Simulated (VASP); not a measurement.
# CsCaBr3 (Pm-3m) in VASP: a series of runs, part 2 of 2

VASP 6.6.1.

**3. Single point, r2SCAN**

Contents of POSCAR:

```
CsCaBr3
1.0
    5.4643451454      0.0000000000      0.0000000000
    0.0000000000      5.4643451454      0.0000000000
    0.0000000000      0.0000000000      5.4643451454
Cs Ca Br
1 1 3
Direct
    0.0000000000      0.0000000000      0.0000000000
    0.5000000000      0.5000000000      0.5000000000
    0.5000000000      0.0000000000      0.5000000000
    0.0000000000      0.5000000000      0.5000000000
    0.5000000000      0.5000000000      0.0000000000
```

Contents of INCAR.step1:

```
SYSTEM = CsCaBr3
ALGO = Normal
EDIFF = 1E-4
ENCUT = 520
GGA = PE
ISMEAR = 0
LASPH = .True.
LCHARG = .False.
LREAL = .False.
LWAVE = .True.
NBANDS = 28
NELM = 80
PREC = Accurate
SIGMA = 0.02
```

Contents of INCAR.step2:

```
SYSTEM = CsCaBr3
ALGO = Normal
EDIFF = 1E-6
ENCUT = 520
ISIF = 2
ISMEAR = 0
ISTART = 1
LASPH = .True.
LCHARG = .False.
LMIXTAU = .True.
LREAL = .False.
LWAVE = .False.
METAGGA = R2SCAN
NBANDS = 28
NELM = 80
PREC = Accurate
SIGMA = 0.02
```

Contents of KPOINTS:

```
k-points
0
Gamma
  4 4 4
  0 0 0
```

Potentials or basis: VASP PAW PBE potentials, release 64 (Cs_sv, Ca_sv, Br).

Run with:

```bash
cat potpaw_PBE.64/Cs_sv/POTCAR potpaw_PBE.64/Ca_sv/POTCAR potpaw_PBE.64/Br/POTCAR > POTCAR
cp INCAR.step1 INCAR
mpirun -np 1 vasp_std > vasp.out
cp INCAR.step2 INCAR
mpirun -np 1 vasp_std > vasp.out
```

It took 1.8 min on 1 thread of Intel Xeon Platinum 8559C (Emerald Rapids), shared host; peak memory 0.31 GiB.

It converged, with:

| Property | Result |
| --- | --- |
| Free energy | -82.8249 eV |
| Pressure | 4.1 GPa |
| Band gap on the k mesh | 5.23 eV, indirect (least direct gap 5.46 eV) |

Levels at points of the mesh, in eV from the valence-band top:
| k point | band 16 | band 17 | band 18 | band 19 | band 20 | band 21 | band 22 | band 23 | band 24 | band 25 |
| --- | --- | --- | --- | --- | --- | --- | --- | --- | --- | --- |
| (0.00, 0.00, 0.00) | -0.73 | -0.73 | -0.23 | -0.23 | -0.23 | 5.23 | 5.23 | 5.23 | 5.60 | 6.06 |
| (0.50, 0.00, 0.00) | -1.05 | -1.05 | -0.96 | -0.47 | -0.47 | 5.50 | 6.79 | 6.79 | 7.09 | 7.21 |
| (0.50, 0.50, 0.00) | -1.22 | -1.22 | -0.93 | -0.93 | -0.02 | 6.83 | 6.83 | 7.20 | 7.36 | 7.87 |
| (0.50, 0.50, 0.50) | -1.60 | -1.60 | 0.00 | 0.00 | 0.00 | 6.76 | 6.76 | 6.76 | 7.16 | 7.67 |

Caveat: the PAW data sets were made with another functional, which shifts forces and pressure a little; spin-orbit coupling is left out, which moves the levels of the heavy elements.

**4. Single point, r2SCAN**

This run uses another cell than the first one, of 17.73 Å³/atom, 0.543 times its volume.

POSCAR: that of step 3 with these lines changed.

```diff
@@ -2,5 +2,5 @@
 1.0
-    5.4643451454      0.0000000000      0.0000000000
-    0.0000000000      5.4643451454      0.0000000000
-    0.0000000000      0.0000000000      5.4643451454
+    4.4588452972      0.0000000000      0.0000000000
+    0.0000000000      4.4588452972      0.0000000000
+    0.0000000000      0.0000000000      4.4588452972
 Cs Ca Br
```

Contents of INCAR.step1:

```
PREC     = Accurate       # precision mode
ENCUT    = 520            # plane-wave cutoff, eV
ISMEAR   = 0              # smearing method
SIGMA    = 0.02           # smearing width, eV
LREAL    = F              # projectors in reciprocal space
LASPH    = T              # aspherical terms in the spheres
NELM     = 80             # most SCF steps
NBANDS   = 28             # bands
GGA      = PE             # functional
ALGO     = Normal         # electronic algorithm
EDIFF    = 1E-4           # SCF threshold, eV
LWAVE    = T              # write WAVECAR
LCHARG   = F              # write CHGCAR
```

Contents of INCAR.step2:

```
PREC     = Accurate       # precision mode
ENCUT    = 520            # plane-wave cutoff, eV
EDIFF    = 1E-7           # SCF threshold, eV
ISMEAR   = 0              # smearing method
SIGMA    = 0.02           # smearing width, eV
LREAL    = F              # projectors in reciprocal space
LASPH    = T              # aspherical terms in the spheres
NELM     = 80             # most SCF steps
ALGO     = Normal         # electronic algorithm
ISIF     = 2              # what is computed and relaxed
LWAVE    = F              # write WAVECAR
LCHARG   = F              # write CHGCAR
METAGGA  = R2SCAN         # meta-GGA
LMIXTAU  = T            
NBANDS   = 28             # bands
ISTART   = 1
```

Contents of KPOINTS:

```
regular mesh
0
Gamma
  6 6 6
```

Run with:

```bash
cat potpaw_PBE.64/Cs_sv/POTCAR potpaw_PBE.64/Ca_sv/POTCAR potpaw_PBE.64/Br/POTCAR > POTCAR
cp INCAR.step1 INCAR
mpirun -np 1 vasp_std > vasp.out
cp INCAR.step2 INCAR
mpirun -np 1 vasp_std > vasp.out
```

It took 2 min on 1 thread of Intel Xeon Platinum 8559C (Emerald Rapids), shared host; peak memory 0.24 GiB.

Results (log left out):

```yaml
Free_energy: -68.9068 eV
Pressure: 91.3 GPa
Band_gap_on_the_k_mesh: 2.41 eV, direct
```

Levels at points of the mesh, in eV from the valence-band top:
| k point | band 18 | band 19 | band 20 | band 21 | band 22 | band 23 |
| --- | --- | --- | --- | --- | --- | --- |
| (0.00, 0.00, 0.00) | 0.00 | 0.00 | 0.00 | 2.41 | 2.41 | 2.41 |
| (0.50, 0.00, 0.00) | -3.21 | -0.66 | -0.66 | 3.02 | 6.01 | 6.73 |
| (0.50, 0.50, 0.00) | -2.18 | -1.59 | -0.95 | 6.29 | 6.91 | 6.91 |
| (0.50, 0.50, 0.50) | -0.83 | -0.83 | -0.83 | 6.20 | 6.20 | 6.20 |

Caveat: the PAW data sets were made with another functional, which shifts forces and pressure a little; spin-orbit coupling is left out, which moves the levels of the heavy elements. A k mesh can miss the band edges.

**5. Single point, r2SCAN**

This run uses another cell than the first one, of 17.73 Å³/atom, 0.543 times its volume.

POSCAR is that of step 4.

Contents of INCAR.step1:

```
SYSTEM = CsCaBr3
PREC = Accurate
ENCUT = 520
ISMEAR = 0
SIGMA = 0.02
LREAL = .FALSE.
LASPH = .TRUE.
NELM = 80
NBANDS = 28
GGA = PE
ALGO = Normal
EDIFF = 1E-4
LWAVE = .TRUE.
LCHARG = .FALSE.
```

Contents of INCAR.step2:

```
SYSTEM = CsCaBr3
PREC = Accurate
ENCUT = 520
EDIFF = 1E-7
ISMEAR = 0
SIGMA = 0.02
LREAL = .FALSE.
LASPH = .TRUE.
NELM = 80
ALGO = Normal
ISIF = 2
LWAVE = .FALSE.
LCHARG = .FALSE.
METAGGA = R2SCAN
LMIXTAU = .TRUE.
NBANDS = 28
ISTART = 1
```

Contents of KPOINTS:

```
regular mesh
0
G
  6 6 6
  0 0 0
```

Run with:

```bash
cat potpaw_PBE.64/Cs_sv/POTCAR potpaw_PBE.64/Ca_sv/POTCAR potpaw_PBE.64/Br/POTCAR > POTCAR
cp INCAR.step1 INCAR
mpirun -np 1 vasp_std > vasp.out
cp INCAR.step2 INCAR
mpirun -np 1 vasp_std > vasp.out
```

Wall time 1.9 min (1 thread of Intel Xeon Platinum 8559C (Emerald Rapids), shared host); peak memory 0.24 GiB.

It converged, with:

- Free energy: -68.9068 eV
- Pressure: 91.3 GPa
- Band gap on the k mesh: 2.41 eV, direct

Levels at points of the mesh, in eV from the valence-band top:
| k point | band 16 | band 17 | band 18 | band 19 | band 20 | band 21 | band 22 | band 23 | band 24 | band 25 |
| --- | --- | --- | --- | --- | --- | --- | --- | --- | --- | --- |
| (0.00, 0.00, 0.00) | -2.91 | -2.91 | 0.00 | 0.00 | 0.00 | 2.41 | 2.41 | 2.41 | 3.54 | 3.54 |
| (0.50, 0.00, 0.00) | -3.72 | -3.21 | -3.21 | -0.66 | -0.66 | 3.02 | 6.01 | 6.73 | 6.73 | 7.28 |
| (0.50, 0.50, 0.00) | -4.22 | -2.18 | -2.18 | -1.59 | -0.95 | 6.29 | 6.91 | 6.91 | 7.46 | 8.68 |
| (0.50, 0.50, 0.50) | -3.42 | -3.42 | -0.83 | -0.83 | -0.83 | 6.20 | 6.20 | 6.20 | 6.97 | 8.37 |

Caveat: the PAW data sets were made with another functional, which shifts forces and pressure a little; spin-orbit coupling is left out, which moves the levels of the heavy elements.

**6. Single point, r2SCAN**

This run uses another cell than the first one, of 35.70 Å³/atom, 1.094 times its volume.

POSCAR: that of step 5 with these lines changed.

```diff
@@ -2,5 +2,5 @@
 1.0
-    4.4588452972      0.0000000000      0.0000000000
-    0.0000000000      4.4588452972      0.0000000000
-    0.0000000000      0.0000000000      4.4588452972
+    5.6304115707      0.0000000000      0.0000000000
+    0.0000000000      5.6304115707      0.0000000000
+    0.0000000000      0.0000000000      5.6304115707
 Cs Ca Br
```

INCAR.step1: that of step 5 with these lines changed.

```diff
@@ -7,3 +7,3 @@
 LASPH = .TRUE.
-NELM = 80
+NELM = 60
 NBANDS = 28
```

INCAR.step2: that of step 5 with these lines changed.

```diff
@@ -8,3 +8,3 @@
 LASPH = .TRUE.
-NELM = 80
+NELM = 60
 ALGO = Normal
```

Contents of KPOINTS:

```
Automatic mesh
0
G
  4 4 4
  0 0 0
```

Potentials or basis: VASP PAW PBE potentials, release 64 (Cs_sv, Ca_sv, Br).

Run with:

```bash
cat potpaw_PBE.64/Cs_sv/POTCAR potpaw_PBE.64/Ca_sv/POTCAR potpaw_PBE.64/Br/POTCAR > POTCAR
cp INCAR.step1 INCAR
mpirun -np 1 vasp_std > vasp.out
cp INCAR.step2 INCAR
mpirun -np 1 vasp_std > vasp.out
```

Run time: 2.3 min. Hardware: 1 thread of Intel Xeon Platinum 8559C (Emerald Rapids), shared host; peak memory 0.3 GiB.

It converged, with:

```
Free energy            : -83.0657 eV
Pressure               : 1.1 GPa
Band gap on the k mesh : 5.30 eV, indirect (least direct gap 5.55 eV)
```

Levels at points of the mesh, in eV from the valence-band top:
| k point | band 17 | band 18 | band 19 | band 20 | band 21 | band 22 | band 23 | band 24 |
| --- | --- | --- | --- | --- | --- | --- | --- | --- |
| (0.00, 0.00, 0.00) | -0.62 | -0.25 | -0.25 | -0.25 | 5.30 | 5.30 | 5.30 | 5.32 |
| (0.50, 0.00, 0.00) | -0.91 | -0.80 | -0.44 | -0.44 | 5.52 | 6.59 | 6.59 | 6.76 |
| (0.50, 0.50, 0.00) | -1.03 | -0.83 | -0.83 | -0.02 | 6.61 | 6.61 | 6.85 | 7.16 |
| (0.50, 0.50, 0.50) | -1.45 | 0.00 | 0.00 | 0.00 | 6.68 | 6.68 | 6.68 | 7.05 |

Caveat: the PAW data sets were made with another functional, which shifts forces and pressure a little; spin-orbit coupling is left out, which moves the levels of the heavy elements.

**7. The runs side by side**

| cell | k mesh | gap on the mesh (eV) | pressure (GPa) |
| --- | --- | --- | --- |
| a = 5.464 Å, 5 atoms | 4 × 4 × 4 | 5.23 | 4.1 |
| a = 4.459 Å, 5 atoms | 6 × 6 × 6 | 2.41 | 91.3 |
| a = 5.630 Å, 5 atoms | 4 × 4 × 4 | 5.30 | 1.1 |

Alike in all rows: task single point; level r2SCAN; potentials or basis VASP PAW PBE potentials, release 64 (Cs_sv, Ca_sv, Br); no spin polarisation; cutoff (eV) 520; smearing gaussian 0.02 eV.

Caveats: the PAW data sets were made with another functional, which shifts forces and pressure a little; spin-orbit coupling is left out, which moves the levels of the heavy elements.

Absolute energies hang on the potentials; compare differences alone.
